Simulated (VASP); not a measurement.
# GdNi2 (Fd-3m) in VASP: single point with PBEsol+U

Aim: the single point of GdNi2 with PBEsol+U.

Everything below comes from runs of VASP 6.6.1. Logs are shortened: lines on timing, memory, paths and dates and some standing lists are left out, and cuts for length are marked.

### 1 The cell of the first run

The structure is cubic, space group Fd-3m (No. 227). Conventional cell: a = 7.146 Å, b = 7.146 Å, c = 7.146 Å, α = 90.00°, β = 90.00°, γ = 90.00°. Gd (site symmetry -43m) has 12 Ni at 2.96 Å and 4 Gd at 3.09 Å within 3.9 Å. Within 3.3 Å of Ni (site symmetry -3m) lie 6 Ni at 2.53 Å and 6 Gd at 2.96 Å.

### 2 Single point, PBEsol+U, collinear spin, ferromagnetic start

INCAR

```
  PREC = Accurate
  ENCUT = 600
  EDIFF = 1E-6
  ISMEAR = 0
  SIGMA = 0.1
  LREAL = F
  LASPH = T
  NELM = 200
  ALGO = Normal
  ISIF = 2
  LWAVE = F
  LCHARG = T
  ISPIN = 2
  MAGMOM = 7 7 0.8 0.8 0.8 0.8
  LORBIT = 11
  LMAXMIX = 6
  LDAU = T
  LDAUTYPE = 2
  LDAUL = 3 -1
  LDAUU = 6 0
  LDAUJ = 0 0
  LDAUPRINT = 1
  GGA = PS
  LELF = T
  LVHAR = T
  NBANDS = 51
  GGA_COMPAT = F
```

KPOINTS

```
regular mesh
0
Gamma
  4 4 4
```

POSCAR

```
GdNi2
1.0
    0.0000000000      3.5730754010      3.5730754010
    3.5730754010      0.0000000000      3.5730754010
    3.5730754010      3.5730754010      0.0000000000
Gd Ni
2 4
Direct
    0.0000000000      0.0000000000      0.0000000000
    0.2500000000      0.2500000000      0.2500000000
    0.6250000000      0.6250000000      0.6250000000
    0.1250000000      0.6250000000      0.6250000000
    0.6250000000      0.1250000000      0.6250000000
    0.6250000000      0.6250000000      0.1250000000
```

Potentials or basis: VASP PAW PBE potentials, release 64 (Gd, Ni).

On the command line:

```console
> cat potpaw_PBE.64/Gd/POTCAR potpaw_PBE.64/Ni/POTCAR > POTCAR
> mpirun -np 1 vasp_std > vasp.out
```

OUTCAR:

```text
PREC = Accurate
   ENCUT = 600
   EDIFF = 1E-6
   ISMEAR = 0
   LREAL = F
   LASPH = T
   NELM = 200
   ISIF = 2
   ISPIN = 2
   LORBIT = 11
   GGA = PS

 ion  position               nearest neighbor table
   1  0.000  0.000  0.000-   3 2.96   6 2.96   3 2.96   6 2.96   4 2.96   5 2.96   4 2.96   5 2.96
                             5 2.96   3 2.96   4 2.96   6 2.96   2 3.09   2 3.09   2 3.09   2 3.09
   2  0.250  0.250  0.250-   4 2.96   5 2.96   4 2.96   5 2.96   3 2.96   6 2.96   3 2.96   6 2.96
                             3 2.96   6 2.96   5 2.96   4 2.96   1 3.09   1 3.09   1 3.09   1 3.09
   3  0.625  0.625  0.625-   4 2.53   5 2.53   6 2.53   6 2.53   5 2.53   4 2.53   1 2.96   2 2.96
                             1 2.96   2 2.96   1 2.96   2 2.96
   4  0.125  0.625  0.625-   3 2.53   6 2.53   5 2.53   3 2.53   5 2.53   6 2.53   2 2.96   2 2.96
                             1 2.96   1 2.96   2 2.96   1 2.96
   5  0.625  0.125  0.625-   3 2.53   6 2.53   3 2.53   4 2.53   6 2.53   4 2.53   2 2.96   2 2.96
                             1 2.96   1 2.96   1 2.96   2 2.96
   6  0.625  0.625  0.125-   3 2.53   3 2.53   4 2.53   5 2.53   5 2.53   4 2.53   1 2.96   2 2.96
                             1 2.96   2 2.96   1 2.96   2 2.96

  LATTYP: Found a face centered cubic cell.
 ALAT       =     7.1461508020

  Lattice vectors:

 A1 = (   0.0000000000,   3.5730754010,   3.5730754010)
 A2 = (   3.5730754010,   0.0000000000,   3.5730754010)
 A3 = (   3.5730754010,   3.5730754010,   0.0000000000)

Analysis of symmetry for initial positions (statically):
=====================================================================
 Subroutine PRICEL returns:
 Original cell was already a primitive cell.

 Routine SETGRP: Setting up the symmetry group for a
 face centered cubic supercell.

 Subroutine GETGRP returns: Found 48 space group operations
 (whereof 24 operations were pure point group operations)
 out of a pool of 48 trial point group operations.

The static configuration has the point symmetry T_d .
 The point group associated with its full space group is O_h .

Analysis of symmetry for dynamics (positions and initial velocities):
=====================================================================
 Subroutine PRICEL returns:
 Original cell was already a primitive cell.

 Routine SETGRP: Setting up the symmetry group for a
 face centered cubic supercell.

 Subroutine GETGRP returns: Found 48 space group operations
 (whereof 24 operations were pure point group operations)
 out of a pool of 48 trial point group operations.

The dynamic configuration has the point symmetry T_d .
 The point group associated with its full space group is O_h .

Analysis of structural, dynamic, and magnetic symmetry:
=====================================================================
 Subroutine PRICEL returns:
 Original cell was already a primitive cell.

 Routine SETGRP: Setting up the symmetry group for a
 face centered cubic supercell.

 Subroutine GETGRP returns: Found 48 space group operations
 (whereof 24 operations were pure point group operations)
 out of a pool of 48 trial point group operations.

The overall configuration has the point symmetry T_d .
 The point group associated with its full space group is O_h .

 Subroutine INISYM returns: Found 48 space group operations
 (whereof 24 operations are pure point group operations),
 and found     1 'primitive' translations

----------------------------------------------------------------------------------------

                                     Primitive cell

  volume of cell :      91.2340

  direct lattice vectors                    reciprocal lattice vectors
[... 158 lines left out ...]
  o =  0.9901  v =  0.0000  0.0000 -0.0000 -0.0000  0.7665 -0.2447  0.5938  0.0000  0.0000  0.0000  0.0000  0.0000  0.0000  0.0000      0.0000  0.0000  0.0000  0.0000  0.0000  0.0000  0.0000  0.0000  0.0000  0.0000  0.0000  0.0000  0.0000  0.0000
  o =  0.9901  v = -0.0000 -0.0000  0.0000 -0.0000  0.1935  0.9696  0.1499  0.0000  0.0000  0.0000  0.0000  0.0000  0.0000  0.0000      0.0000  0.0000  0.0000  0.0000  0.0000  0.0000  0.0000  0.0000  0.0000  0.0000  0.0000  0.0000  0.0000  0.0000

atom =   2  type =  1  l = 3

 onsite density matrix

spin component  1

  0.9900  0.0000 -0.0001  0.0000 -0.0000  0.0000 -0.0000
  0.0000  0.9891  0.0000 -0.0000 -0.0000 -0.0000 -0.0000
 -0.0001  0.0000  0.9901  0.0000 -0.0000  0.0000 -0.0000
  0.0000 -0.0000  0.0000  0.9900 -0.0000  0.0000  0.0000
 -0.0000 -0.0000 -0.0000 -0.0000  0.9901  0.0000  0.0001
  0.0000 -0.0000  0.0000  0.0000  0.0000  0.9901 -0.0000
 -0.0000 -0.0000 -0.0000  0.0000  0.0001 -0.0000  0.9900

spin component  2

  0.0048 -0.0000 -0.0000  0.0000 -0.0000 -0.0000 -0.0000
 -0.0000  0.0030  0.0000  0.0000  0.0000  0.0000  0.0000
 -0.0000  0.0000  0.0048 -0.0000 -0.0000  0.0000 -0.0000
  0.0000  0.0000 -0.0000  0.0048  0.0000 -0.0000  0.0000
 -0.0000  0.0000 -0.0000  0.0000  0.0048  0.0000  0.0000
 -0.0000  0.0000  0.0000 -0.0000  0.0000  0.0048 -0.0000
 -0.0000  0.0000 -0.0000  0.0000  0.0000 -0.0000  0.0048

 occupancies and eigenvectors

  o =  0.0030  v =  0.0000  0.0000  0.0000  0.0000  0.0000  0.0000  0.0000  0.0000  1.0000 -0.0000 -0.0000  0.0000  0.0000 -0.0000      0.0000  0.0000  0.0000  0.0000  0.0000  0.0000  0.0000  0.0000  0.0000  0.0000  0.0000  0.0000  0.0000  0.0000
  o =  0.0048  v =  0.0000  0.0000  0.0000  0.0000  0.0000  0.0000  0.0000 -0.0000 -0.0000 -0.0000 -1.0000  0.0010 -0.0000 -0.0013      0.0000  0.0000  0.0000  0.0000  0.0000  0.0000  0.0000  0.0000  0.0000  0.0000  0.0000  0.0000  0.0000  0.0000
  o =  0.0048  v =  0.0000  0.0000  0.0000  0.0000  0.0000  0.0000  0.0000 -0.0000 -0.0000 -0.0000  0.0017  0.6124  0.0000 -0.7906      0.0000  0.0000  0.0000  0.0000  0.0000  0.0000  0.0000  0.0000  0.0000  0.0000  0.0000  0.0000  0.0000  0.0000
  o =  0.0048  v =  0.0000  0.0000  0.0000  0.0000  0.0000  0.0000  0.0000 -0.7906 -0.0000 -0.6124  0.0000 -0.0000 -0.0000  0.0000      0.0000  0.0000  0.0000  0.0000  0.0000  0.0000  0.0000  0.0000  0.0000  0.0000  0.0000  0.0000  0.0000  0.0000
  o =  0.0048  v =  0.0000  0.0000  0.0000  0.0000  0.0000  0.0000  0.0000  0.0000  0.0000 -0.0000 -0.0000  0.7906 -0.0000  0.6124      0.0000  0.0000  0.0000  0.0000  0.0000  0.0000  0.0000  0.0000  0.0000  0.0000  0.0000  0.0000  0.0000  0.0000
  o =  0.0048  v =  0.0000  0.0000  0.0000  0.0000  0.0000  0.0000  0.0000 -0.6124  0.0000  0.7906 -0.0000  0.0000  0.0001  0.0000      0.0000  0.0000  0.0000  0.0000  0.0000  0.0000  0.0000  0.0000  0.0000  0.0000  0.0000  0.0000  0.0000  0.0000
  o =  0.0048  v =  0.0000  0.0000  0.0000  0.0000  0.0000  0.0000  0.0000 -0.0001  0.0000  0.0001  0.0000 -0.0000 -1.0000 -0.0000      0.0000  0.0000  0.0000  0.0000  0.0000  0.0000  0.0000  0.0000  0.0000  0.0000  0.0000  0.0000  0.0000  0.0000
  o =  0.9891  v = -0.0000 -1.0000 -0.0000  0.0000 -0.0000 -0.0000  0.0000  0.0000  0.0000  0.0000  0.0000  0.0000  0.0000  0.0000      0.0000  0.0000  0.0000  0.0000  0.0000  0.0000  0.0000  0.0000  0.0000  0.0000  0.0000  0.0000  0.0000  0.0000
  o =  0.9900  v =  0.7906 -0.0000  0.6124 -0.0003 -0.0001 -0.0000  0.0001  0.0000  0.0000  0.0000  0.0000  0.0000  0.0000  0.0000      0.0000  0.0000  0.0000  0.0000  0.0000  0.0000  0.0000  0.0000  0.0000  0.0000  0.0000  0.0000  0.0000  0.0000
  o =  0.9900  v =  0.0002  0.0000  0.0002  1.0000  0.0046 -0.0000 -0.0059  0.0000  0.0000  0.0000  0.0000  0.0000  0.0000  0.0000      0.0000  0.0000  0.0000  0.0000  0.0000  0.0000  0.0000  0.0000  0.0000  0.0000  0.0000  0.0000  0.0000  0.0000
  o =  0.9900  v = -0.0001  0.0000 -0.0001  0.0075 -0.6124  0.0000  0.7905  0.0000  0.0000  0.0000  0.0000  0.0000  0.0000  0.0000      0.0000  0.0000  0.0000  0.0000  0.0000  0.0000  0.0000  0.0000  0.0000  0.0000  0.0000  0.0000  0.0000  0.0000
  o =  0.9901  v =  0.0000 -0.0000 -0.0000  0.0000 -0.0537  0.9977 -0.0416  0.0000  0.0000  0.0000  0.0000  0.0000  0.0000  0.0000      0.0000  0.0000  0.0000  0.0000  0.0000  0.0000  0.0000  0.0000  0.0000  0.0000  0.0000  0.0000  0.0000  0.0000
  o =  0.9901  v = -0.6124 -0.0000  0.7906  0.0000 -0.0000  0.0000 -0.0000  0.0000  0.0000  0.0000  0.0000  0.0000  0.0000  0.0000      0.0000  0.0000  0.0000  0.0000  0.0000  0.0000  0.0000  0.0000  0.0000  0.0000  0.0000  0.0000  0.0000  0.0000
  o =  0.9901  v =  0.0000 -0.0000 -0.0000 -0.0000 -0.7887 -0.0680 -0.6110  0.0000  0.0000  0.0000  0.0000  0.0000  0.0000  0.0000      0.0000  0.0000  0.0000  0.0000  0.0000  0.0000  0.0000  0.0000  0.0000  0.0000  0.0000  0.0000  0.0000  0.0000

 number of electron      76.0000006 magnetization      14.5195184

 Free energy of the ion-electron system (eV)
  ---------------------------------------------------
  ext. energy  EPLUGINS =         0.00000000
  ---------------------------------------------------
  free energy    TOTEN  =       -50.33941152 eV

  energy without entropy =      -50.31645279  energy(sigma->0) =      -50.32793216

 E-fermi :   6.8055     XC(G=0): -12.5508

 val. band max:        6.7857964355   @ k =   0.2500   0.0000   0.0000
 cond. band min:       6.8105142791   @ k =   0.2500   0.2500   0.0000
 fundamental gap:      0.0247178436
 Fermi energy:         6.8055247508

 spin component 1

 k-point     1 :       0.0000    0.0000    0.0000
  band No.  band energies     occupation
      1     -38.2573      1.00000
      2     -37.9954      1.00000
      3     -15.9646      1.00000
      4     -15.9646      1.00000
      5     -15.9646      1.00000
      6     -15.2693      1.00000
[... 413 lines left out ...]
     49       8.3461      0.00000
     50       8.3461      0.00000
 Fermi energy:         6.8055247508

 spin component 2

 k-point     1 :       0.0000    0.0000    0.0000
  band No.  band energies     occupation
      1     -35.0802      1.00000
      2     -34.7636      1.00000
      3     -13.7583      1.00000
      4     -13.7583      1.00000
      5     -13.7583      1.00000
      6     -12.9624      1.00000
[... 413 lines left out ...]
     49      10.8074      0.00000
     50      10.8074      0.00000
 [bands above 50 left out]

------------------------ aborting loop because EDIFF is reached ----------------------------------------

  FORCE on cell =-STRESS in cart. coord.  units (eV):
  Direction    XX          YY          ZZ          XY          YZ          ZX
  --------------------------------------------------------------------------------------
  -------------------------------------------------------------------------------------
  Total       -0.8318029     -0.8318029     -0.8318029     -0.0000000      0.0000000      0.0000000
  in kB      -14.6074518    -14.6074518    -14.6074518     -0.0000000      0.0000000      0.0000000
  external PRESSURE =     -14.6074518 kB  Pullay stress =       0.0000000 kB

 VOLUME and BASIS-vectors are now :
 -----------------------------------------------------------------------------
  energy-cutoff  :      600.00
  volume of cell :       91.23
      direct lattice vectors                 reciprocal lattice vectors
     0.000000000  3.573075401  3.573075401    -0.139935474  0.139935474  0.139935474
     3.573075401  0.000000000  3.573075401     0.139935474 -0.139935474  0.139935474
     3.573075401  3.573075401  0.000000000     0.139935474  0.139935474 -0.139935474

 POSITION                                       TOTAL-FORCE (eV/Angst)
 -----------------------------------------------------------------------------------
      0.00000      0.00000      0.00000        -0.000000     -0.000000     -0.000000
      1.78654      1.78654      1.78654         0.000000      0.000000      0.000000
      4.46634      4.46634      4.46634         0.000000      0.000000      0.000000
      4.46634      2.67981      2.67981         0.000000      0.000000      0.000000
      2.67981      4.46634      2.67981         0.000000      0.000000      0.000000
      2.67981      2.67981      4.46634         0.000000      0.000000      0.000000
 -----------------------------------------------------------------------------------
    total drift:                               -0.000000     -0.000000      0.000000

  FREE ENERGIE OF THE ION-ELECTRON SYSTEM (eV)
  ---------------------------------------------------
  free  energy   TOTEN  =       -50.3394115191 eV

  energy  without entropy=      -50.3164527917  energy(sigma->0) =      -50.32793216

 total charge

# of ion       s       p       d       f       tot
--------------------------------------------------
    1        2.074   5.578   0.678   6.954  15.284
    2        2.074   5.578   0.678   6.954  15.284
    3        0.526   0.431   8.340   0.000   9.297
    4        0.526   0.431   8.340   0.000   9.297
    5        0.526   0.431   8.340   0.000   9.297
    6        0.526   0.431   8.340   0.000   9.297
--------------------------------------------------
tot          6.251  12.881  34.716  13.908  67.756

 magnetization (x)

# of ion       s       p       d       f       tot
--------------------------------------------------
    1        0.010  -0.057   0.142   6.892   6.988
    2        0.010  -0.057   0.142   6.892   6.988
    3       -0.004   0.031  -0.089   0.000  -0.063
    4       -0.004   0.031  -0.089   0.000  -0.063
    5       -0.004   0.031  -0.089   0.000  -0.063
    6       -0.004   0.031  -0.089   0.000  -0.063
--------------------------------------------------
tot          0.003   0.010  -0.072  13.785  13.725
```

Wall time 4 min (1 thread of Intel Xeon 8481C, shared host); peak memory 0.33 GiB.

Results:

```
Free energy                                           : -50.3394 eV
Pressure                                              : -1.5 GPa
Net moment                                            : 14.52 μB per cell
Site moments                                          : Gd +6.99; Ni -0.06 μB
Valence electrons inside the program's atomic spheres : Gd 15.28; Ni 9.30
```

Levels at points of the mesh, in eV from the Fermi level:
Spin up:
```tsv
k point	band 43	band 44	band 45	band 46	band 47	band 48
(0.00, 0.00, 0.00)	-0.25	-0.25	-0.25	-0.06	-0.06	-0.06
(0.50, 0.00, 0.00)	-0.84	-0.06	0.31	0.31	0.63	0.86
(0.50, 0.50, 0.00)	-0.92	-0.92	-0.19	-0.19	1.13	1.13
```
Spin down:
```csv
k point,band 26,band 27,band 28,band 29,band 30,band 31,band 32,band 33,band 34,band 35
"(0.00, 0.00, 0.00)",-1.07,-1.02,-1.02,-0.18,-0.18,-0.18,0.33,0.33,0.33,0.57
"(0.50, 0.00, 0.00)",-1.12,-1.12,-0.92,-0.92,-0.18,0.68,0.76,0.76,1.05,1.05
"(0.50, 0.50, 0.00)",-1.65,-1.00,-1.00,-1.00,-1.00,0.14,0.14,1.35,1.35,2.35
```

Eigenvalues of the final occupation matrices:
```tsv
site	spin	trace	eigenvalues
site 1 f	1	6.93	0.99 0.99 0.99 0.99 0.99 0.99 0.99
site 1 f	2	0.03	0.00 0.00 0.00 0.00 0.00 0.00 0.00
site 2 f	1	6.93	0.99 0.99 0.99 0.99 0.99 0.99 0.99
site 2 f	2	0.03	0.00 0.00 0.00 0.00 0.00 0.00 0.00
```

Caveat: the k points lie up to 0.38 Å⁻¹ apart; the PAW data sets were made with another functional, which shifts forces and pressure a little; spin-orbit coupling is left out, which moves the levels of the heavy elements. The state reached can hang on the start; a lower one may exist.
